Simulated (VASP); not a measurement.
# ZnPt (P4/mmm) in VASP: single point with r2SCAN

Aim: the single point of ZnPt with r2SCAN.

Program: VASP 6.6.1. These are calculated values, not measurements. Logs are shortened: lines on timing, memory, paths and dates and some standing lists are left out, and cuts for length are marked.

## (1) The cell of the first run

It takes space group P4/mmm (No. 123, tetragonal). The conventional cell has a = 2.805 Å, b = 2.805 Å, c = 3.380 Å, α = 90.00°, β = 90.00°, γ = 90.00°. Within 3.4 Å of Zn (site symmetry 4/mmm) lie 8 Pt at 2.61 Å and 6 Zn at 2.80 to 3.38 Å. Pt (site symmetry 4/mmm) has 8 Zn at 2.61 Å and 6 Pt at 2.80 to 3.38 Å within 3.4 Å.

## (2) Single point, r2SCAN (13.30 Å³/atom)

Contents of POSCAR:

```
ZnPt
1.0
    2.8047943216      0.0000000000      0.0000000000
    0.0000000000      2.8047943216      0.0000000000
    0.0000000000      0.0000000000      3.3801670571
Zn Pt
1 1
Direct
    0.5000000000      0.5000000000      0.5000000000
    0.0000000000      0.0000000000      0.0000000000
```

Contents of INCAR.step1:

```
SYSTEM = ZnPt
ALGO     = Normal         ! electronic algorithm
EDIFF    = 1E-5           ! SCF threshold, eV
ENCUT    = 630            ! plane-wave cutoff, eV
GGA      = PE             ! functional
GGA_COMPAT= .False.      
ISMEAR   = 0              ! smearing method
LASPH    = .True.         ! aspherical terms in the spheres
LCHARG   = .False.        ! write CHGCAR
LREAL    = .False.        ! projectors in reciprocal space
LWAVE    = .True.         ! write WAVECAR
NBANDS   = 22             ! bands
NELM     = 120            ! most SCF steps
PREC     = Accurate       ! precision mode
SIGMA    = 0.1            ! smearing width, eV
```

Contents of INCAR.step2:

```
SYSTEM = ZnPt
ALGO     = Normal         ! electronic algorithm
EDIFF    = 1E-6           ! SCF threshold, eV
ENCUT    = 630            ! plane-wave cutoff, eV
GGA_COMPAT= .False.      
ISIF     = 2              ! what is computed and relaxed
ISMEAR   = 0              ! smearing method
ISTART   = 1            
LASPH    = .True.         ! aspherical terms in the spheres
LCHARG   = .False.        ! write CHGCAR
LMIXTAU  = .True.       
LREAL    = .False.        ! projectors in reciprocal space
LWAVE    = .False.        ! write WAVECAR
METAGGA  = R2SCAN         ! meta-GGA
NBANDS   = 22             ! bands
NELM     = 120            ! most SCF steps
PREC     = Accurate       ! precision mode
SIGMA    = 0.1            ! smearing width, eV
```

Contents of KPOINTS:

```
k-points
0
Gamma
  14 14 12
  0 0 0
```

Potentials or basis: VASP PAW PBE potentials, release 64 (Zn, Pt_sv_GW).

Launch:

```sh
$ cat potpaw_PBE.64/Zn/POTCAR potpaw_PBE.64/Pt_sv_GW/POTCAR > POTCAR
$ cp INCAR.step1 INCAR
$ mpirun -np 1 vasp_std > vasp.out
$ cp INCAR.step2 INCAR
$ mpirun -np 1 vasp_std > vasp.out
```

OUTCAR:

```text
SYSTEM = ZnPt
   EDIFF = 1E-6
   ENCUT = 630
   ISIF = 2
   ISMEAR = 0
   ISTART = 1
   LASPH = .True.
   LREAL = .False.
   METAGGA = R2SCAN
   NELM = 120
   PREC = Accurate

 ion  position               nearest neighbor table
   1  0.500  0.500  0.500-   2 2.61   2 2.61   2 2.61   2 2.61   2 2.61   2 2.61   2 2.61   2 2.61

   2  0.000  0.000  0.000-   1 2.61   1 2.61   1 2.61   1 2.61   1 2.61   1 2.61   1 2.61   1 2.61

  LATTYP: Found a simple tetragonal cell.
 ALAT       =     2.8047943216
 C/A-ratio  =     1.2051390118

  Lattice vectors:

 A1 = (   2.8047943216,   0.0000000000,   0.0000000000)
 A2 = (   0.0000000000,   2.8047943216,   0.0000000000)
 A3 = (   0.0000000000,   0.0000000000,   3.3801670571)

Analysis of symmetry for initial positions (statically):
=====================================================================
 Subroutine PRICEL returns:
 Original cell was already a primitive cell.

 Routine SETGRP: Setting up the symmetry group for a
 simple tetragonal supercell.

 Subroutine GETGRP returns: Found 16 space group operations
 (whereof 16 operations were pure point group operations)
 out of a pool of 16 trial point group operations.

The static configuration has the point symmetry D_4h.

Analysis of symmetry for dynamics (positions and initial velocities):
=====================================================================
 Subroutine PRICEL returns:
 Original cell was already a primitive cell.

 Routine SETGRP: Setting up the symmetry group for a
 simple tetragonal supercell.

 Subroutine GETGRP returns: Found 16 space group operations
 (whereof 16 operations were pure point group operations)
 out of a pool of 16 trial point group operations.

The dynamic configuration has the point symmetry D_4h.

 Subroutine INISYM returns: Found 16 space group operations
 (whereof 16 operations are pure point group operations),
 and found     1 'primitive' translations

----------------------------------------------------------------------------------------

                                     Primitive cell

  volume of cell :      26.5913

  direct lattice vectors                    reciprocal lattice vectors
[... 79 lines left out ...]
   ISTART =      1    job   : 0-new  1-cont  2-samecut
   ICHARG =      0    charge: 1-file 2-atom 10-const
   ISPIN  =      1    spin polarized calculation?
   LNONCOLLINEAR =      F non collinear calculations
   LSORBIT =      F    spin-orbit coupling
   LASPH  =      T    aspherical Exc in radial PAW
   ENCUT  =  630.0 eV  46.30 Ry    6.80 a.u.   5.74  5.74  6.92*2*pi/ulx,y,z
   NELM   =    120;   NELMIN=  2; NELMDL=  0     # of ELM steps
   EDIFF  = 0.1E-05   stopping-criterion for ELM
   LREAL  =      F    real-space projection
   EDIFFG = 0.1E-04   stopping-criterion for IOM
   NSW    =      0    number of steps for IOM
   IBRION =     -1    ionic relax: 0-MD 1-quasi-New 2-CG
   NFREE  =      0    steps in history (QN), initial steepest desc. (CG)
   ISIF   =      2    stress and relaxation
   ISYM   =      2    0-nonsym 1-usesym 2-fastsym
   POTIM  = 0.5000    time-step for ionic-motion
   TEBEG  =    0.0;   TEEND  =   0.0 temperature during run
   PSTRESS=    0.0 pullay stress
   NELECT =      30.0000    total number of electrons
   NUPDOWN=      -1.0000    fix difference up-down
   EMIN   =  10.00;   EMAX   =-10.00  energy-range for DOS
   EFERMI =   0.00;   METHOD = LEGACY
   ISMEAR =     0;   SIGMA  =   0.10  broadening in eV -4-tet -1-fermi 0-gaus
   EFERMI_NEDOS =   21; number of points for ismear=-14 and -15
   IALGO  =     38    algorithm
   IMIX   =      4    mixing-type and parameters
     AMIX     =   0.40;   BMIX     =  1.00
     AMIX_MAG =   1.60;   BMIX_MAG =  1.00
  volume/ion in A,a.u.               =      13.30        89.72
  Fermi-wavevector in a.u.,A,eV,Ry     =   1.704257  3.220579 39.518029  2.904493
  Thomas-Fermi vector in A             =   2.783694
   LORBIT       =      0    0 simple, 1 ext, 2 COOP (PROOUT), +10 PAW based schemes
   METAGGA = R2SCAN    functional components
   LHFCALC =     F    Hartree Fock is set to
   AEXX    =    0.0000 exact exchange contribution
   IVDW    =     0    specifies the selected vdW correction
   LEPSILON=     F    determine dielectric tensor
   LRPA    =     F    only Hartree local field effects (RPA)
 non-spin polarized calculation
 Gauss-broadening in eV      SIGMA  =   0.10
  energy-cutoff  :      630.00
  volume of cell :       26.59
 maximum number of plane-waves:       972
 NGX is ok and might be reduce to    24
   NGX = 11   NGY = 11   NGZ = 13

 number of electron      30.0000001 magnetization

 Free energy of the ion-electron system (eV)
  ---------------------------------------------------
  ext. energy  EPLUGINS =         0.00000000
  ---------------------------------------------------
  free energy    TOTEN  =       -61.49241455 eV

  energy without entropy =      -61.49098471  energy(sigma->0) =      -61.49169963

 E-fermi :   8.0003     XC(G=0): -14.8607

 val. band max:        7.9929929005   @ k =   0.4286   0.1429   0.5000
 cond. band min:       8.0013923175   @ k =   0.4286   0.0714   0.4167
 fundamental gap:      0.0083994171
 Fermi energy:         8.0003145803

 k-point     1 :       0.0000    0.0000    0.0000
  band No.  band energies     occupation
      1     -92.6825      2.00000
      2     -46.3014      2.00000
      3     -46.2077      2.00000
      4     -46.2077      2.00000
      5      -3.5011      2.00000
      6      -0.4950      2.00000
[... 589 lines left out ...]
     21      23.3239      0.00000
     22      24.6298      0.00000

 [... further k-points ...]

------------------------ aborting loop because EDIFF is reached ----------------------------------------

  FORCE on cell =-STRESS in cart. coord.  units (eV):
  Direction    XX          YY          ZZ          XY          YZ          ZX
  --------------------------------------------------------------------------------------
  -------------------------------------------------------------------------------------
  Total        2.4173673      2.4173673      2.4197483      0.0000000     -0.0000000      0.0000000
  in kB      145.6508471    145.6508471    145.7943064      0.0000000     -0.0000000      0.0000000
  external PRESSURE =     145.6986669 kB  Pullay stress =       0.0000000 kB

 VOLUME and BASIS-vectors are now :
 -----------------------------------------------------------------------------
  energy-cutoff  :      630.00
  volume of cell :       26.59
      direct lattice vectors                 reciprocal lattice vectors
     2.804794322  0.000000000  0.000000000     0.356532382  0.000000000  0.000000000
     0.000000000  2.804794322  0.000000000     0.000000000  0.356532382  0.000000000
     0.000000000  0.000000000  3.380167057     0.000000000  0.000000000  0.295843366

 POSITION                                       TOTAL-FORCE (eV/Angst)
 -----------------------------------------------------------------------------------
      1.40240      1.40240      1.69008         0.000000      0.000000      0.000000
      0.00000      0.00000      0.00000         0.000000      0.000000      0.000000
 -----------------------------------------------------------------------------------
    total drift:                                0.000000      0.000000     -0.000000

  FREE ENERGIE OF THE ION-ELECTRON SYSTEM (eV)
  ---------------------------------------------------
  free  energy   TOTEN  =       -61.4924145483 eV

  energy  without entropy=      -61.4909847069  energy(sigma->0) =      -61.49169963
```

Run time: 2.6 min. Hardware: 1 thread of Intel Xeon 6975P-C (Granite Rapids), shared host; peak memory 0.32 GiB.

What came out:

| Property | Result |
| --- | --- |
| Free energy | -61.4924 eV |
| Pressure | 14.6 GPa |
| Band gap on the k mesh | zero (bands 15 and 16 overlap by 5.55 eV) |

Caveat: the cell stands under pressure; the PAW data sets were made with another functional, which shifts forces and pressure a little; spin-orbit coupling is left out, which moves the levels of the heavy elements.
